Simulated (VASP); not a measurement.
# Ca2AsI (R-3m) in VASP: notebook

Runs on Ca2AsI. Level: r2SCAN. Tasks: single point.

Everything below comes from runs of VASP 6.6.1. Logs are shortened: lines on timing, memory, paths and dates and some standing lists are left out, and cuts for length are marked.

### 1 The cell of the first run

Symmetry: R-3m, No. 166, trigonal system. The conventional cell has a = 4.287 Å, b = 4.287 Å, c = 21.175 Å, α = 90.00°, β = 90.00°, γ = 120.00°. Within 3.7 Å of Ca (site symmetry 3m) lie 3 As at 2.83 Å and 3 I at 3.29 Å and 3 Ca at 3.69 Å. As (site symmetry -3m) has 6 Ca at 2.83 Å within 3.7 Å. I (site symmetry -3m) has 6 Ca at 3.29 Å and 6 I at 4.29 Å within 4.3 Å.

### 2 Single point, r2SCAN (strain -0.025 along x and y, -0.050 along z)

File POSCAR:

```
Ca2AsI
1.0
    2.1435367189      1.2375715017      7.0585000000
   -2.1435367189      1.2375715017      7.0585000000
    0.0000000000     -2.4751430033      7.0585000000
Ca As I
2 1 1
Direct
    0.2313000000      0.2313000000      0.2313000000
    0.7687000000      0.7687000000      0.7687000000
    0.5000000000      0.5000000000      0.5000000000
    0.0000000000      0.0000000000      0.0000000000
```

File INCAR.step1:

```
SYSTEM = Ca2AsI
ALGO = Normal
EDIFF = 1E-4
ENCUT = 520
GGA = PE
ISMEAR = 0
LASPH = .TRUE.
LCHARG = .FALSE.
LREAL = .FALSE.
LWAVE = .TRUE.
NBANDS = 24
NELM = 80
PREC = Accurate
SIGMA = 0.05
```

File INCAR.step2:

```
SYSTEM = Ca2AsI
ALGO = Normal
EDIFF = 1E-6
ENCUT = 520
ISIF = 2
ISMEAR = 0
ISTART = 1
LASPH = .TRUE.
LCHARG = .FALSE.
LMIXTAU = .TRUE.
LREAL = .FALSE.
LWAVE = .FALSE.
METAGGA = R2SCAN
NBANDS = 24
NELM = 80
PREC = Accurate
SIGMA = 0.05
```

File KPOINTS:

```
k-points
0
G
  6 6 6
  0 0 0
```

Potentials or basis: VASP PAW PBE potentials, release 64 (Ca_sv, As, I).

Run with:

```bash
> cat potpaw_PBE.64/Ca_sv/POTCAR potpaw_PBE.64/As/POTCAR potpaw_PBE.64/I/POTCAR > POTCAR
> cp INCAR.step1 INCAR
> mpirun -np 1 vasp_std > vasp.out
> cp INCAR.step2 INCAR
> mpirun -np 1 vasp_std > vasp.out
```

OUTCAR:

```text
SYSTEM = Ca2AsI
   EDIFF = 1E-6
   ENCUT = 520
   ISIF = 2
   ISMEAR = 0
   ISTART = 1
   LASPH = .TRUE.
   LREAL = .FALSE.
   METAGGA = R2SCAN
   NELM = 80
   PREC = Accurate

 ion  position               nearest neighbor table
   1  0.231  0.231  0.231-   3 2.83   3 2.83   3 2.83   4 3.29   4 3.29   4 3.29
   2  0.769  0.769  0.769-   3 2.83   3 2.83   3 2.83   4 3.29   4 3.29   4 3.29
   3  0.500  0.500  0.500-   1 2.83   2 2.83   1 2.83   1 2.83   2 2.83   2 2.83
   4  0.000  0.000  0.000-   2 3.29   1 3.29   2 3.29   2 3.29   1 3.29   1 3.29

  LATTYP: Found a trigonal (rhomboedric) cell.
 ALAT       =     7.4798900485
 COS(alpha) =     0.8357514960

  Lattice vectors:

 A1 = (   2.1435367189,   1.2375715017,   7.0585000000)
 A2 = (  -2.1435367189,   1.2375715017,   7.0585000000)
 A3 = (   0.0000000000,  -2.4751430033,   7.0585000000)

Analysis of symmetry for initial positions (statically):
=====================================================================
 Subroutine PRICEL returns:
 Original cell was already a primitive cell.

 Routine SETGRP: Setting up the symmetry group for a
 trigonal (rhombohedral) supercell.

 Subroutine GETGRP returns: Found 12 space group operations
 (whereof 12 operations were pure point group operations)
 out of a pool of 12 trial point group operations.

The static configuration has the point symmetry D_3d.

Analysis of symmetry for dynamics (positions and initial velocities):
=====================================================================
 Subroutine PRICEL returns:
 Original cell was already a primitive cell.

 Routine SETGRP: Setting up the symmetry group for a
 trigonal (rhombohedral) supercell.

 Subroutine GETGRP returns: Found 12 space group operations
 (whereof 12 operations were pure point group operations)
 out of a pool of 12 trial point group operations.

The dynamic configuration has the point symmetry D_3d.

 Subroutine INISYM returns: Found 12 space group operations
 (whereof 12 operations are pure point group operations),
 and found     1 'primitive' translations

----------------------------------------------------------------------------------------

                                     Primitive cell

  volume of cell :     112.3479

  direct lattice vectors                    reciprocal lattice vectors
     2.143536719  1.237571502  7.058500000     0.233259359  0.134672353  0.047224387
    -2.143536719  1.237571502  7.058500000    -0.233259359  0.134672353  0.047224387
     0.000000000 -2.475143003  7.058500000     0.000000000 -0.269344707  0.047224387

  length of vectors
     7.479890048  7.479890048  7.479890048     0.273453312  0.273453312  0.273453312

  position of ions in fractional coordinates (direct lattice)
     0.231300000  0.231300000  0.231300000
     0.768700000  0.768700000  0.768700000
     0.500000000  0.500000000  0.500000000
     0.000000000  0.000000000  0.000000000

  ion indices of the primitive-cell ions
   primitive index   ion index
                 1           1
                 2           2
                 3           3
                 4           4

----------------------------------------------------------------------------------------

 KPOINTS: k-points

Automatic generation of k-mesh.
 Grid dimensions read from file:
 generate k-points for:    6    6    6

 Generating k-lattice:

  Cartesian coordinates                     Fractional coordinates (reciprocal lattice)
     0.038876560  0.022445392  0.007870731     0.166666667  0.000000000 -0.000000000
    -0.038876560  0.022445392  0.007870731     0.000000000  0.166666667 -0.000000000
     0.000000000 -0.044890784  0.007870731     0.000000000  0.000000000  0.166666667

  Length of vectors
     0.045575552  0.045575552  0.045575552

  Shift w.r.t. Gamma in fractional coordinates (k-lattice)
     0.000000000  0.000000000  0.000000000

 Subroutine IBZKPT returns following result:
 ===========================================

 Found     32 irreducible k-points:

 Following reciprocal coordinates:
            Coordinates               Weight
  0.000000  0.000000  0.000000      1.000000
  0.166667 -0.000000 -0.000000      6.000000
  0.333333 -0.000000 -0.000000      6.000000
  0.500000  0.000000 -0.000000      3.000000
  0.166667  0.166667 -0.000000      6.000000
  0.333333  0.166667  0.000000     12.000000
[... 16 lines left out ...]
  0.500000  0.500000  0.166667      6.000000
 -0.333333  0.500000  0.166667     12.000000
 [... further k-points ...]
   k-points           NKPTS =     32   k-points in BZ     NKDIM =     32   number of bands    NBANDS=     24
   number of dos      NEDOS =    301   number of ions     NIONS =      4
   total plane-waves  NPLWV = 175616
   dimension x,y,z NGX =    56 NGY =   56 NGZ =   56
   dimension x,y,z NGXF=   112 NGYF=  112 NGZF=  112
   ions per type =               2   1   1
   NGX,Y,Z   is equivalent  to a cutoff of  12.45, 12.45, 12.45 a.u.
   NGXF,Y,Z  is equivalent  to a cutoff of  24.89, 24.89, 24.89 a.u.
 SYSTEM =  Ca2AsI
   PREC   = accura    normal or accurate (medium, high low for compatibility)
   ISTART =      1    job   : 0-new  1-cont  2-samecut
   ICHARG =      0    charge: 1-file 2-atom 10-const
   ISPIN  =      1    spin polarized calculation?
   LNONCOLLINEAR =      F non collinear calculations
   LSORBIT =      F    spin-orbit coupling
   LASPH  =      T    aspherical Exc in radial PAW
   ENCUT  =  520.0 eV  38.22 Ry    6.18 a.u.  13.91 13.91 13.91*2*pi/ulx,y,z
   NELM   =     80;   NELMIN=  2; NELMDL=  0     # of ELM steps
   EDIFF  = 0.1E-05   stopping-criterion for ELM
   LREAL  =      F    real-space projection
   EDIFFG = 0.1E-04   stopping-criterion for IOM
   NSW    =      0    number of steps for IOM
   IBRION =     -1    ionic relax: 0-MD 1-quasi-New 2-CG
   NFREE  =      0    steps in history (QN), initial steepest desc. (CG)
   ISIF   =      2    stress and relaxation
   ISYM   =      2    0-nonsym 1-usesym 2-fastsym
   POTIM  = 0.5000    time-step for ionic-motion
   TEBEG  =    0.0;   TEEND  =   0.0 temperature during run
   PSTRESS=    0.0 pullay stress
   NELECT =      32.0000    total number of electrons
   NUPDOWN=      -1.0000    fix difference up-down
   EMIN   =  10.00;   EMAX   =-10.00  energy-range for DOS
   EFERMI =   0.00;   METHOD = LEGACY
   ISMEAR =     0;   SIGMA  =   0.05  broadening in eV -4-tet -1-fermi 0-gaus
   EFERMI_NEDOS =   21; number of points for ismear=-14 and -15
   IALGO  =     38    algorithm
   IMIX   =      4    mixing-type and parameters
     AMIX     =   0.40;   BMIX     =  1.00
     AMIX_MAG =   1.60;   BMIX_MAG =  1.00
  volume/ion in A,a.u.               =      28.09       189.54
  Fermi-wavevector in a.u.,A,eV,Ry     =   1.077134  2.035489 15.785728  1.160218
  Thomas-Fermi vector in A             =   2.213038
   LORBIT       =      0    0 simple, 1 ext, 2 COOP (PROOUT), +10 PAW based schemes
   METAGGA = R2SCAN    functional components
   LHFCALC =     F    Hartree Fock is set to
   AEXX    =    0.0000 exact exchange contribution
   IVDW    =     0    specifies the selected vdW correction
   LEPSILON=     F    determine dielectric tensor
   LRPA    =     F    only Hartree local field effects (RPA)
 non-spin polarized calculation
 Gauss-broadening in eV      SIGMA  =   0.05
  energy-cutoff  :      520.00
  volume of cell :      112.35
 maximum number of plane-waves:      3038
   NGX = 27   NGY = 27   NGZ = 27

 number of electron      32.0000002 magnetization

 Free energy of the ion-electron system (eV)
  ---------------------------------------------------
  ext. energy  EPLUGINS =         0.00000000
  ---------------------------------------------------
  free energy    TOTEN  =       -59.72265543 eV

  energy without entropy =      -59.72265543  energy(sigma->0) =      -59.72265543

 E-fermi :   3.9131     XC(G=0):  -9.4843

 val. band max:        3.6886355253   @ k =   0.0000   0.0000   0.0000
 cond. band min:       5.4742829397   @ k =   0.5000   0.5000  -0.0000
 fundamental gap:      1.7856474145
 Fermi energy:         3.9131182514

 k-point     1 :       0.0000    0.0000    0.0000
  band No.  band energies     occupation
      1     -38.0034      2.00000
      2     -37.9866      2.00000
      3     -18.3075      2.00000
      4     -18.1629      2.00000
      5     -18.1383      2.00000
      6     -18.1383      2.00000
[... 16 lines left out ...]
     23       8.3422      0.00000
     24       9.0236      0.00000

 k-point     2 :       0.1667   -0.0000   -0.0000
  band No.  band energies     occupation
      1     -38.0015      2.00000
      2     -37.9867      2.00000
      3     -18.2972      2.00000
      4     -18.1818      2.00000
      5     -18.1467      2.00000
      6     -18.1432      2.00000
[... 16 lines left out ...]
     23       8.8162      0.00000
     24       9.3280      0.00000

 k-point     3 :       0.3333   -0.0000   -0.0000
  band No.  band energies     occupation
      1     -37.9972      2.00000
      2     -37.9875      2.00000
      3     -18.2755      2.00000
      4     -18.2220      2.00000
      5     -18.1607      2.00000
      6     -18.1588      2.00000
[... 16 lines left out ...]
     23       9.3300      0.00000
     24       9.6820      0.00000

 k-point     4 :       0.5000    0.0000   -0.0000
  band No.  band energies     occupation
      1     -37.9942      2.00000
      2     -37.9887      2.00000
      3     -18.2545      2.00000
      4     -18.2538      2.00000
      5     -18.1671      2.00000
      6     -18.1617      2.00000
[... 16 lines left out ...]
     23       9.2515      0.00000
     24       9.2837      0.00000

 k-point     5 :       0.1667    0.1667   -0.0000
  band No.  band energies     occupation
      1     -38.0015      2.00000
      2     -37.9867      2.00000
      3     -18.2963      2.00000
      4     -18.1840      2.00000
      5     -18.1472      2.00000
      6     -18.1419      2.00000
[... 16 lines left out ...]
     23       8.9133      0.00000
     24       9.4969      0.00000

 k-point     6 :       0.3333    0.1667    0.0000
  band No.  band energies     occupation
      1     -37.9983      2.00000
      2     -37.9872      2.00000
      3     -18.2806      2.00000
      4     -18.2085      2.00000
      5     -18.1756      2.00000
      6     -18.1421      2.00000
[... 16 lines left out ...]
     23       9.1347      0.00000
     24       9.2382      0.00000
[... 379 lines left out ...]
 k-point    21 :      -0.3333    0.3333    0.1667
  band No.  band energies     occupation
      1     -37.9942      2.00000
      2     -37.9888      2.00000
      3     -18.2617      2.00000
      4     -18.2409      2.00000
      5     -18.1938      2.00000
      6     -18.1468      2.00000
[... 16 lines left out ...]
     23       9.3055      0.00000
     24       9.7307      0.00000

 k-point    22 :      -0.1667    0.3333    0.1667
  band No.  band energies     occupation
      1     -37.9943      2.00000
      2     -37.9887      2.00000
      3     -18.2627      2.00000
      4     -18.2389      2.00000
      5     -18.1931      2.00000
      6     -18.1463      2.00000
[... 16 lines left out ...]
     23       9.0996      0.00000
     24       9.4756      0.00000

 k-point    23 :       0.5000    0.5000    0.1667
  band No.  band energies     occupation
      1     -37.9971      2.00000
      2     -37.9876      2.00000
      3     -18.2743      2.00000
      4     -18.2336      2.00000
      5     -18.1625      2.00000
      6     -18.1532      2.00000
[... 16 lines left out ...]
     23       9.2457      0.00000
     24       9.5078      0.00000

 k-point    24 :      -0.3333    0.5000    0.1667
  band No.  band energies     occupation
      1     -37.9942      2.00000
      2     -37.9887      2.00000
      3     -18.2629      2.00000
      4     -18.2439      2.00000
      5     -18.1925      2.00000
      6     -18.1455      2.00000
[... 16 lines left out ...]
     23       9.3196      0.00000
     24       9.5270      0.00000

 [... further k-points ...]

------------------------ aborting loop because EDIFF is reached ----------------------------------------

  FORCE on cell =-STRESS in cart. coord.  units (eV):
  Direction    XX          YY          ZZ          XY          YZ          ZX
  --------------------------------------------------------------------------------------
  -------------------------------------------------------------------------------------
  Total        3.1586388      3.1586388      3.7569563     -0.0000000      0.0000000      0.0000000
  in kB       45.0449025     45.0449025     53.5774239     -0.0000000      0.0000000      0.0000000
  external PRESSURE =      47.8890763 kB  Pullay stress =       0.0000000 kB

 VOLUME and BASIS-vectors are now :
 -----------------------------------------------------------------------------
  energy-cutoff  :      520.00
  volume of cell :      112.35
      direct lattice vectors                 reciprocal lattice vectors
     2.143536719  1.237571502  7.058500000     0.233259359  0.134672353  0.047224387
    -2.143536719  1.237571502  7.058500000    -0.233259359  0.134672353  0.047224387
     0.000000000 -2.475143003  7.058500000     0.000000000 -0.269344707  0.047224387

 POSITION                                       TOTAL-FORCE (eV/Angst)
 -----------------------------------------------------------------------------------
      0.00000      0.00000      4.89789        -0.000000      0.000000      0.452904
      0.00000      0.00000     16.27761        -0.000000     -0.000000     -0.452904
      0.00000      0.00000     10.58775         0.000000      0.000000      0.000000
      0.00000      0.00000      0.00000        -0.000000     -0.000000     -0.000000
 -----------------------------------------------------------------------------------
    total drift:                               -0.000000     -0.000000      0.000000

  FREE ENERGIE OF THE ION-ELECTRON SYSTEM (eV)
  ---------------------------------------------------
  free  energy   TOTEN  =       -59.7226554315 eV

  energy  without entropy=      -59.7226554315  energy(sigma->0) =      -59.72265543
```

Wall time 11 min (1 thread of Intel Xeon Platinum 8488C (Sapphire Rapids), shared host); peak memory 0.5 GiB.

What came out:

- Free energy: -59.7227 eV
- Pressure: 4.8 GPa
- Largest force: 0.453 eV/Å
- Band gap on the k mesh: 1.79 eV, indirect (least direct gap 2.09 eV)

Forces in eV/Å, atoms in the order of the input:
```
Ca   0.000  0.000  0.453
Ca   0.000  0.000 -0.453
As   0.000  0.000  0.000
I    0.000  0.000  0.000
```

Stress tensor (GPa, compression positive):
```
4.50 0.00 0.00
0.00 4.50 0.00
0.00 0.00 5.36
```

Caveat: the cell differs from its parent crystal (strain -0.025 along x and y, -0.050 along z); the PAW data sets were made with another functional, which shifts forces and pressure a little; spin-orbit coupling is left out, which moves the levels of the heavy elements. A k mesh can miss the band edges.

### 3 Single point, r2SCAN (strain -0.050 along x and y, +0.025 along z)

File POSCAR:

```
Ca2AsI
1.0
    2.0885742389      1.2058388991      7.6157500000
   -2.0885742389      1.2058388991      7.6157500000
    0.0000000000     -2.4116777981      7.6157500000
Ca As I
2 1 1
Direct
    0.2313000000      0.2313000000      0.2313000000
    0.7687000000      0.7687000000      0.7687000000
    0.5000000000      0.5000000000      0.5000000000
    0.0000000000      0.0000000000      0.0000000000
```

File INCAR.step1:

```
PREC = Accurate
ENCUT = 520
ISMEAR = 0
SIGMA = 0.05
LREAL = F
LASPH = T
NELM = 80
NBANDS = 24
GGA = PE
ALGO = Normal
EDIFF = 1E-4
LWAVE = T
LCHARG = F
```

File INCAR.step2:

```
PREC = Accurate
ENCUT = 520
EDIFF = 1E-6
ISMEAR = 0
SIGMA = 0.05
LREAL = F
LASPH = T
NELM = 80
ALGO = Normal
ISIF = 2
LWAVE = F
LCHARG = F
METAGGA = R2SCAN
LMIXTAU = T
NBANDS = 24
ISTART = 1
```

File KPOINTS:

```
regular mesh
0
Gamma
  6 6 6
```

Potentials or basis: VASP PAW PBE potentials, release 64 (Ca_sv, As, I).

Run with:

```bash
> cat potpaw_PBE.64/Ca_sv/POTCAR potpaw_PBE.64/As/POTCAR potpaw_PBE.64/I/POTCAR > POTCAR
> cp INCAR.step1 INCAR
> mpirun -np 1 vasp_std > vasp.out
> cp INCAR.step2 INCAR
> mpirun -np 1 vasp_std > vasp.out
```

Run time: 12 min. Hardware: 1 thread of Intel Xeon Platinum 8488C (Sapphire Rapids), shared host; peak memory 0.58 GiB.

The run converged. Its results:

* Free energy: -59.7278 eV
* Pressure: 3.8 GPa
* Largest force: 0.240 eV/Å
* Band gap on the k mesh: 1.59 eV, indirect (least direct gap 1.95 eV)

Forces on the atoms (eV/Å):
```
Ca   0.000  0.000  0.240
Ca   0.000  0.000 -0.240
As   0.000  0.000  0.000
I    0.000  0.000  0.000
```

Stress tensor (GPa, compression positive):
```
5.08 0.00 0.00
0.00 5.08 0.00
0.00 0.00 1.22
```

Levels at points of the mesh, in eV from the valence-band top:
```
           k point  band 14  band 15  band 16  band 17  band 18  band 19
(0.00, 0.00, 0.00)    -1.05     0.00     0.00     2.82     3.26     3.44
(0.50, 0.00, 0.00)    -2.34    -1.07    -0.37     2.25     3.30     3.70
(0.50, 0.50, 0.00)    -2.00    -0.81    -0.36     1.59     2.96     3.41
(0.50, 0.50, 0.50)    -2.05    -0.15    -0.15     3.17     3.72     3.72
```

Caveat: the cell differs from its parent crystal (strain -0.050 along x and y, +0.025 along z); the PAW data sets were made with another functional, which shifts forces and pressure a little; spin-orbit coupling is left out, which moves the levels of the heavy elements. A k mesh can miss the band edges.

[end of part 1 of 2]
